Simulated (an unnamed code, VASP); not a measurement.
## Cross-check of BeTe between VASP and the unnamed code

Aim: how closely do two programs agree when they are given the same cell, functional and k mesh? The cell is taken from a series of runs on this material, whose earlier steps may have relaxed, scaled, displaced or heated it; both programs get it as it stands.

Calculated with the unnamed code; plane waves, with VASP 6.6.1 beside it; PBEsol.

## 1. The structure

It takes space group F-43m (No. 216, cubic). Conventional cell: a = 5.540 Å, b = 5.540 Å, c = 5.540 Å, α = 90.00°, β = 90.00°, γ = 90.00°. Be has 4 Te at 2.40 Å nearest. Nearest to Te lie 4 Be at 2.40 Å. Farther neighbours and most contacts between anions are not listed.

Structure file:

```xyz
2
Lattice="0.0000 2.7700 2.7700 2.7700 0.0000 2.7700 2.7700 2.7700 0.0000" Properties=species:S:1:pos:R:3 pbc="T T T"
Be    0.0000    0.0000    0.0000
Te    1.3850    1.3850    1.3850
```

## 2. VASP: relaxation of cell and atoms, PBEsol

The relaxed volume is the usual yardstick between codes: in a stiff, nearly cubic crystal its relative difference is about their pressure difference at one cell divided by the bulk modulus.

Lines of VASP's logs that name or quote its potential files are left out.

INCAR reads:

```
PREC = Accurate
ENCUT = 600
EDIFF = 1E-6
ISMEAR = 0
SIGMA = 0.02
LREAL = False
LASPH = True
NELM = 60
ALGO = Normal
ISIF = 3
LWAVE = False
LCHARG = False
GGA = PS
IBRION = 2
NSW = 80
EDIFFG = -0.005
```

POSCAR reads:

```
BeTe
1.0
    0.0000000000      2.7700000000      2.7700000000
    2.7700000000      0.0000000000      2.7700000000
    2.7700000000      2.7700000000      0.0000000000
Be Te
1 1
Direct
    0.0000000000      0.0000000000      0.0000000000
    0.2500000000      0.2500000000      0.2500000000
```

KPOINTS reads:

```
Automatic mesh
0
Gamma
  8 8 8
```

The projector-augmented-wave data sets are Be and Te (PBE family, release 64).

Started as:

```
mpirun -np 1 vasp_std > vasp.out
```

Numbers of over 12 decimals in the logs are rounded to 6 here.

Output:

```text
[banner, memory and clock lines left out]
POSCAR found type information on POSCAR BeTe
 POSCAR found :  2 types and       2 ions
|                                                                             |
|                                                                             |
|     You enforced a specific xc type in the INCAR file but a different       |
|     [... a line on the potential file left out ...]
|     I HOPE YOU KNOW WHAT YOU ARE DOING!                                     |
|                                                                             |

 LDA part: xc-table for (Slater+PW92), standard interpolation
 POSCAR, INCAR and KPOINTS ok, starting setup
 FFT: planning ... GRIDC
 FFT: planning ... GRID_SOFT
 FFT: planning ... GRID
 WAVECAR not read
 entering main loop
N       E                     dE             d eps       ncg     rms          rms(c)
DAV:   1     0.216337085188E+02    0.21634E+02   -0.36819E+03   464   0.896E+02
DAV:   2    -0.757008570093E+01   -0.29204E+02   -0.28172E+02   648   0.107E+02
DAV:   3    -0.837021528286E+01   -0.80013E+00   -0.80013E+00   560   0.228E+01
DAV:   4    -0.837562067084E+01   -0.54054E-02   -0.54054E-02   744   0.212E+00
DAV:   5    -0.837562690425E+01   -0.62334E-05   -0.62336E-05   616   0.654E-02    0.427E+00
DAV:   6    -0.824682861688E+01    0.12880E+00   -0.15551E-01   520   0.197E+00    0.255E+00
DAV:   7    -0.820311356445E+01    0.43715E-01   -0.13713E-01   608   0.194E+00    0.475E-01
DAV:   8    -0.820289742176E+01    0.21614E-03   -0.52188E-03   520   0.500E-01    0.103E-01
DAV:   9    -0.820300465119E+01   -0.10723E-03   -0.18581E-04   624   0.116E-01    0.192E-02
DAV:  10    -0.820301064267E+01   -0.59915E-05   -0.26220E-05   552   0.283E-02    0.145E-02
DAV:  11    -0.820301169313E+01   -0.10505E-05   -0.87793E-07   608   0.735E-03    0.765E-03
DAV:  12    -0.820301244335E+01   -0.75022E-06   -0.14073E-06   512   0.932E-03
   1 F= -.82030124E+01 E0= -.82030124E+01  d E =-.820301E+01
       N       E                     dE             d eps       ncg     rms          rms(c)
DAV:   1    -0.826305584837E+01   -0.60044E-01   -0.97051E-01   512   0.509E+00    0.108E+00
DAV:   2    -0.822482949386E+01    0.38226E-01   -0.86704E-02   472   0.169E+00    0.525E-01
DAV:   3    -0.821582773250E+01    0.90018E-02   -0.39037E-02   544   0.989E-01    0.255E-01
DAV:   4    -0.821546167980E+01    0.36605E-03   -0.81274E-04   528   0.222E-01    0.215E-01
DAV:   5    -0.821520217731E+01    0.25950E-03   -0.53540E-04   584   0.128E-01    0.369E-02
DAV:   6    -0.821520223141E+01   -0.54102E-07   -0.27018E-05   488   0.313E-02    0.136E-02
DAV:   7    -0.821520179387E+01    0.43753E-06   -0.15434E-06   488   0.878E-03
   2 F= -.82152018E+01 E0= -.82152018E+01  d E =-.121894E-01
       N       E                     dE             d eps       ncg     rms          rms(c)
DAV:   1    -0.821777513532E+01   -0.25729E-02   -0.37829E-02   520   0.102E+00    0.217E-01
DAV:   2    -0.821629959325E+01    0.14755E-02   -0.32889E-03   472   0.325E-01    0.103E-01
DAV:   3    -0.821595629991E+01    0.34329E-03   -0.15063E-03   552   0.194E-01    0.528E-02
DAV:   4    -0.821594338923E+01    0.12911E-04   -0.32688E-05   512   0.437E-02    0.417E-02
DAV:   5    -0.821593482549E+01    0.85637E-05   -0.20925E-05   592   0.254E-02    0.734E-03
DAV:   6    -0.821593459637E+01    0.22912E-06   -0.88441E-07   304   0.591E-03
   3 F= -.82159346E+01 E0= -.82159346E+01  d E =-.129222E-01
[... lines that VASP prints between these steps are left out, but for these:]
 reached required accuracy - stopping structural energy minimisation
```

Parts of OUTCAR (step 2):

```text
 ion  position               nearest neighbor table
   1  0.000  0.000  0.000-   2 2.40   2 2.40   2 2.40   2 2.40
   2  0.250  0.250  0.250-   1 2.40   1 2.40   1 2.40   1 2.40

----------------------------------------------------------------------------------------

  volume of cell :      42.5079

  direct lattice vectors                    reciprocal lattice vectors
     0.000000000  2.770000000  2.770000000    -0.180505415  0.180505415  0.180505415
     2.770000000  0.000000000  2.770000000     0.180505415 -0.180505415  0.180505415
     2.770000000  2.770000000  0.000000000     0.180505415  0.180505415 -0.180505415

 Following reciprocal coordinates:
            Coordinates               Weight
  0.000000  0.000000  0.000000      1.000000
  0.125000  0.000000  0.000000      8.000000
  0.250000  0.000000  0.000000      8.000000
  0.375000  0.000000  0.000000      8.000000
  0.500000  0.000000  0.000000      4.000000
  0.125000  0.125000  0.000000      6.000000
  0.250000  0.125000  0.000000     24.000000
  0.375000  0.125000  0.000000     24.000000
  0.500000  0.125000  0.000000     24.000000
 -0.375000  0.125000  0.000000     24.000000
 -0.250000  0.125000  0.000000     24.000000
 -0.125000  0.125000  0.000000     12.000000
  0.250000  0.250000  0.000000      6.000000
  0.375000  0.250000  0.000000     24.000000
  0.500000  0.250000  0.000000     24.000000
 -0.375000  0.250000  0.000000     24.000000
 -0.250000  0.250000  0.000000     12.000000
  0.375000  0.375000  0.000000      6.000000
  0.500000  0.375000  0.000000     24.000000
 -0.375000  0.375000  0.000000     12.000000
  0.500000  0.500000  0.000000      3.000000
  0.375000  0.250000  0.125000     24.000000
  0.500000  0.250000  0.125000     48.000000
 -0.375000  0.250000  0.125000     24.000000
 [... further k-points ...]
   k-points           NKPTS =     29   k-points in BZ     NKDIM =     29   number of bands    NBANDS=      8
   number of dos      NEDOS =    301   number of ions     NIONS =      2
[...]
2       1.7404      2.00000
      3       4.4345      2.00000
      4       4.4345      2.00000
      5       8.4161      0.00000
      6       9.5915      0.00000
      7       9.5915      0.00000
      8      12.1508      0.00000

 k-point     4 :       0.3750    0.0000    0.0000
  band No.  band energies     occupation
      1      -6.1837      2.00000
      2       0.1288      2.00000
      3       4.0925      2.00000
      4       4.0925      2.00000
      5       8.2445      0.00000
      6       9.7107      0.00000
      7       9.7107      0.00000
      8      12.8479      0.00000

 k-point     5 :       0.5000    0.0000    0.0000
  band No.  band energies     occupation
      1      -5.9050      2.00000
      2      -0.5212      2.00000
      3       3.9700      2.00000
      4       3.9700      2.00000
      5       8.1837      0.00000
      6       9.6732      0.00000
      7       9.6732      0.00000
      8      12.7842      0.00000

 k-point     6 :       0.1250    0.1250    0.0000
  band No.  band energies     occupation
      1      -7.0800      2.00000
      2       4.0058      2.00000
      3       4.4446      2.00000
      4       4.4446      2.00000
      5       8.3074      0.00000
      6       9.6880      0.00000
      7       9.6880      0.00000
      8       9.9585      0.00000

 [... further k-points ...]

------------------------ aborting loop because EDIFF is reached ----------------------------------------

  FORCE on cell =-STRESS in cart. coord.  units (eV):
  Direction    XX          YY          ZZ          XY          YZ          ZX
  --------------------------------------------------------------------------------------
  augment   -26.21419   -26.21419   -26.21419    -0.00000    -0.00000    -0.00000
  -------------------------------------------------------------------------------------
  Total        0.0005010      0.0005010      0.0005010      0.0000000      0.0000000      0.0000000
  in kB        0.0181629      0.0181629      0.0181629      0.0000000      0.0000000      0.0000000
  external PRESSURE =       0.0181629 kB  Pullay stress =       0.0000000 kB

 VOLUME and BASIS-vectors are now :
 -----------------------------------------------------------------------------
  energy-cutoff  :      600.00
  volume of cell :       44.19
      direct lattice vectors                 reciprocal lattice vectors
    -0.000000000  2.806135013  2.806135013    -0.178181020  0.178181020  0.178181020
     2.806135013 -0.000000000  2.806135013     0.178181020 -0.178181020  0.178181020
     2.806135013  2.806135013  0.000000000     0.178181020  0.178181020 -0.178181020

 POSITION                                       TOTAL-FORCE (eV/Angst)
 -----------------------------------------------------------------------------------
      0.00000      0.00000      0.00000         0.000000      0.000000      0.000000
      1.40307      1.40307      1.40307        -0.000000     -0.000000     -0.000000
 -----------------------------------------------------------------------------------
    total drift:                                0.000000      0.000000      0.000000

  FREE ENERGIE OF THE ION-ELECTRON SYSTEM (eV)
  ---------------------------------------------------
  free  energy   TOTEN  =        -8.2159345964 eV

  energy  without entropy=       -8.2159345964  energy(sigma->0) =       -8.21593460

 reached required accuracy - stopping structural energy minimisation

[... 18 further parts left out ...]
```

CONTCAR:

```
BeTe
   1.00000000000000
    -0.0000000000000000    2.8061350131920948    2.8061350131920948
     2.8061350131920948   -0.0000000000000000    2.8061350131920948
     2.8061350131920948    2.8061350131920948    0.0000000000000000
  Be              Te
     1     1
Direct
     0.0000000000000000    0.0000000000000000    0.0000000000000000
     0.2500000000000000    0.2500000000000000    0.2500000000000000
```

## 3. The unnamed code: relaxation of cell and atoms, PBEsol

The unnamed code runs on its default PAW (the set named soft_2) files.

The same cell, functional, mesh and smearing now go to the unnamed code, which takes its cutoff from its data sets.

input.yaml reads:

```yaml
crystal:
  lattice:
    - [0.0, 2.77, 2.77]
    - [2.77, 0.0, 2.77]
    - [2.77, 2.77, 0.0]
  atoms:
    - { symbol: Be, position: [0.0, 0.0, 0.0] }
    - { symbol: Te, position: [0.25, 0.25, 0.25] }
kpoints:
  mp_grid: { grid: [8, 8, 8] }
hamiltonian:
  xc: pbesol
scf:
  occupations: { method: gaussian, width: 0.02 }
output:
  forces: true
  stress: true
  eigenvalues: true
relax:
  adjacent_minimum: "off"
  f_tol: 0.005
  max_steps: 60
  cell: { stress_tol: 0.03 }
```

Started as:

```
dft run input.yaml --threads 4 --pin off --max-ram 8192MiB --backend cpu --events-out ev --progress --plain --runs-dir out
```

Output:

```text
Engine: dft, aarch64-unknown-linux-gnu
Pseudopotentials: kind: paw
Pseudopotential: Be, paw, valence charge 2, recommended cutoff 420 eV (normal), Be.paw
Pseudopotential: Te, paw, valence charge 16, recommended cutoff 420 eV (normal), Te.paw
Functional definition: PBEsol
  exchange = pbesol_x
  correlation = pbesol_c
Crystal: 2 atoms, lattice volume = 42.508 Å³
Basis set: ecut = 420 eV, 869 PW (Γ), exchange–correlation on 54×54×54 points (8 copies of the dense FFT grid, shifted against one another)
Bands: 13, of which v1, the nominal top of the filled ones, is band 9 counted from 1 (8 counted from 0)
Symmetry: 24 space group operations
Space group: F-43m (ITA 216), of the structure as read, at distance tolerance 3.5e-5 Å
k-points: 29 of 512 (time reversal used)
Non-local potential: Be, projectors of the file, l = 0: 2, l = 1: 2, l = 2: 1
Non-local potential: Te, projectors of the file, l = 0: 2, l = 1: 2, l = 2: 2, l = 3: 2
PAW form: soft (Blöchl's): semilocal exchange-correlation on the pseudo side does not see the compensation charge
PAW frozen core: Be, regenerated for the run's functional, and the local potential with it (the file was generated under x = pbe(κ = 0.804, μ = 0.219515), c = pbe(β = 0.066725))
PAW frozen core: Te, regenerated for the run's functional, and the local potential with it (the file was generated under x = pbe(κ = 0.804, μ = 0.219515), c = pbe(β = 0.066725))
PAW one-centre angular grid: Be, 110 points (default); XC on 64 Gauss nodes
PAW one-centre angular grid: Te, 590 points (default); XC on 64 Gauss nodes
Initial density: superposition of atomic densities (neutral atoms: chi_scale 0, normalization atom), corrected by the library's trained network
Initial wavefunctions: pseudopotential atomic-orbital guess
Functional: x = pbesol(κ = 0.804, μ = 0.123457), c = pbesol(β = 0.046)
SCF iter   1: F=—  HF=-6992.556579 eV  |F-HF|=—  |Δ(HF+E_count)|=         —  Δρ=2.53e-3  dr2=3.78e-3  ethr=1.77e-3  ⟨swp⟩=6.9  Hψ=2436  notcnv=0
preconditioner: auto → none  [insulator: Δε(μ)=1.751 eV  Ē_g=10.545 eV  σ=0.020 eV  W_gap=1.00  n_scr=14 (ndim 8)  ℏωp=16.1 eV  f_vac=0.007  D(μ)=0.00/eV (n_scr^D=0)  ε∞_Penn≈3.3]
SCF iter   2: F=—  HF=-6992.555118 eV  |F-HF|=—  |Δ(HF+E_count)|=   1.46e-3  Δρ=9.58e-4  dr2=3.46e-4  ethr=2.10e-5  ⟨swp⟩=2.9  Hψ=921  notcnv=0
SCF iter   3: F=—  HF=-6992.554991 eV  |F-HF|=—  |Δ(HF+E_count)|=   1.28e-4  Δρ=3.44e-4  dr2=3.21e-5  ethr=1.92e-6  ⟨swp⟩=2.0  Hψ=638  notcnv=0
SCF iter   4: F=—  HF=-6992.555027 eV  |F-HF|=—  |Δ(HF+E_count)|=   3.62e-5  Δρ=1.12e-4  dr2=3.20e-6  ethr=1.78e-7  ⟨swp⟩=2.1  Hψ=443  notcnv=0
SCF iter   5: F=—  HF=-6992.555029 eV  |F-HF|=—  |Δ(HF+E_count)|=   2.44e-6  Δρ=1.92e-5  dr2=2.12e-7  ethr=1.78e-8  ⟨swp⟩=2.1  Hψ=631  notcnv=0
SCF iter   6: F=-6992.555029 eV  HF=-6992.555029 eV  |F-HF|=1.68e-8  |Δ(HF+E_count)|=   9.60e-8  Δρ=5.31e-6  dr2=1.63e-8  ethr=5.56e-10  ⟨swp⟩=5.7  Hψ=1602  notcnv=0
SCF 1 converged in 6 iterations: F = -6992.555029 eV  dr2 = 1.63e-8
  greatest PAW one-centre occupation: 0.998 electrons in one spin orbital (limit 2), on the Te atom at site 1 (counted from 0), in its partial waves of l = 2
relax step   1: F+E_penalty+E_count = -6992.55502915 eV  Δ(F+E_penalty+E_count) = +0.000e0 eV  max|allowed force component| = 1.527e-16 eV/Å  Δτ_max = 0.0000 Å  P = +2.254 GPa  Ω = 42.508 Å³  (6 SCF iters, dr2 threshold 1.00e-7 eV, accepted)
[...]
relax step   2: F+E_penalty+E_count = -6992.56410885 eV  Δ(F+E_penalty+E_count) = -9.080e-3 eV  max|allowed force component| = 5.378e-17 eV/Å  Δτ_max = 0.0000 Å  P = -0.626 GPa  Ω = 44.484 Å³  energy of the carried Pulay correction = -2.963e-4 eV  (5 SCF iters, dr2 threshold 2.00e-7 eV, accepted)
[...]
relax step   3: F+E_penalty+E_count = -6992.56509599 eV  Δ(F+E_penalty+E_count) = -9.871e-4 eV  max|allowed force component| = 2.255e-17 eV/Å  Δτ_max = 0.0000 Å  P = -0.032 GPa  Ω = 44.039 Å³  energy of the carried Pulay correction = -2.307e-4 eV  (4 SCF iters, dr2 threshold 2.00e-7 eV, accepted)
[...]
relax step   4: F+E_penalty+E_count = -6992.56510177 eV  Δ(F+E_penalty+E_count) = -5.782e-6 eV  max|allowed force component| = 3.007e-17 eV/Å  Δτ_max = 0.0000 Å  P = -0.001 GPa  Ω = 44.016 Å³  energy of the carried Pulay correction = -2.274e-4 eV  (4 SCF iters, dr2 threshold 2.56e-9 eV, accepted)
[...]
relax step   5: F+E_penalty+E_count = -6992.56532651 eV  Δ(F+E_penalty+E_count) = -2.247e-4 eV  max|allowed force component| = 3.180e-17 eV/Å  Δτ_max = 0.0000 Å  P = -0.001 GPa  Ω = 44.016 Å³  stress off target by 5.67e-4 GPa  SCF on the basis re-selected at this cell (its energy is not comparable with the rows above)  (5 SCF iters)
basis re-selected at this cell: Δ(F+E_penalty+E_count) = -2.247e-4 eV, ΔP = +0.001 GPa vs the last step (what re-selecting the basis moved, of the pressure what is left beyond the Pulay correction that the steps carried, after the strain that the cell walked since its last selection, with what the two solves' SCF thresholds leave and, on support functions, any second-order correction that the steps lacked; it is no m [...]
SCF converged after 5 iterations
Free energy (F): -6992.565327 eV
Harris-Foulkes:  -6992.565327 eV  (|F-HF|=1.73e-11)
Internal energy: -6992.565327 eV  (E = F + TS)
E sigma→0 (E₀):  -6992.565327 eV
Fermi energy:    8.424224 eV
--- Per-component energies (eV) ---
  E_band       = -266.586275
  E_kinetic    = 200.505944
  E_local      = -1359.520273  (includes V_loc(G=0)·N_el)
  E_nonlocal   = -302.713112
  E_hartree    = 851.379474
  E_xc         = -142.539220
  E_vxc        = -124.511353  (∫ρ·V_xc dr)
  E_paw        = -4642.817510  (= ΣΔE_a)
  E_vpaw       = -383.106235  (= ΣTr[D̂ρ^β])
  E_aug_tail   = -0.000199  (compensation charges beyond the density's cutoff)
  E_ewald      = -1597.244777
  E_core_change = 0.384347  (= ΣΔE_core)
  E_smearing   = -0.000000  (= −TS)
  E_closure    = 0.000000  (closes the sum)
  Σ components = -6992.565327   (vs F -6992.565327, Δ=0.00e0)
--- Forces (eV/Å), atoms counted from 1 ---
  atom   1  Be     0.00000000     0.00000000    -0.00000000
  atom   2  Te    -0.00000000    -0.00000000    -0.00000000
  max |Σ_I F_I| component: 7.52e-17 eV/Å
--- Stress (GPa, compression-positive) ---
       -0.000567      -0.000000      -0.000000
       -0.000000      -0.000567       0.000000
       -0.000000       0.000000      -0.000567
  P = ⅓ Tr σ = -0.0006 GPa (-0.006 kbar)
--- Band table (eV; the first three rows and the last of 29) ---
  k-point 0: bands = [... 5 lower, -4.9240, 7.5062, 7.5062, 7.5062, 11.1146, 11.1146, 11.1146, 11.3387]
  k-point 1: bands = [... 5 lower, -4.7732, 6.1621, 7.2652, 7.2652, 11.0408, 11.4658, 11.4658, 12.6521]
  k-point 2: bands = [... 5 lower, -4.3566, 4.1195, 6.8180, 6.8180, 10.8201, 11.9997, 11.9997, 14.5601]
  k-point 28: bands = [... 5 lower, -3.0057, 2.8727, 3.7085, 4.2069, 12.7085, 13.0189, 13.0705, 13.7674]
--- Relaxed structure (4 steps of the walk, 4 accepted, 1 SCFs on fresh bases) ---
  F+E_penalty+E_count = -6992.56532651 eV   max|allowed force component| = 3.180e-17 eV/Å   (the final SCF, on the basis selected at the relaxed cell)
  cell:  # Å, volume = 44.0160 Å³
    - [0, 2.802380, 2.802380]
    - [2.802380, 0, 2.802380]
    - [2.802380, 2.802380, 0]
  atoms:
    - { symbol: Be, position: [0, 0, 0] }
    - { symbol: Te, position: [0.25, 0.25, 0.25] }
```

Wall time 5.1 s (4 threads of Arm Neoverse N1, shared host); peak memory 0.33 GiB.

## 4. Side by side

Known differences besides the potentials themselves: the data sets hold 18 valence electrons in the unnamed code (on its default PAW (the set named soft_2) files) and 8 in VASP; the cutoff is 420 eV in the unnamed code and 600 eV in VASP; the unnamed code makes its cores anew for this functional, VASP keeps those of its PBE data sets; the unnamed code adds a Pulay correction to the stress that steers its cell, VASP none. Total energies have different zeros and are not compared.

Compared:

```csv
quantity,unnamed code,VASP,difference
volume (Å³),44.02,44.19,-0.40 %
"edge a after relaxation, in the typed setting (Å)",3.963,3.969,-0.13 %
```

## 5. Summary of results

- difference in volume (relaxation of cell and atoms, PBEsol): -0.40 %

What this shows: The difference in volume is -0.40 % (relaxation of cell and atoms, PBEsol), within the 1.2 % picked in this series as the mark of a large difference, as far as the stopping tolerances let one tell. The data sets hold unlike numbers of valence electrons (18 in the unnamed code and 8 in VASP), so part of the differences may come from the potentials. How closely two codes agree says nothing of how well the functional describes the real material.

[Lines on the potential files, build, host, timing and source positions are cut from VASP's logs without a mark.]

[Logs are printed without paths, hosts, clocks, repeated set-up lines and the standing remarks that a program may print on its own settings, such as how far it seeks lower states.]

[Hosts, paths, dates, database ids (printed as entryN), source tags and the programs' standing remarks are cut or masked in the printed files.]

[VASP runs that did not converge can be left out without a line of their own.]
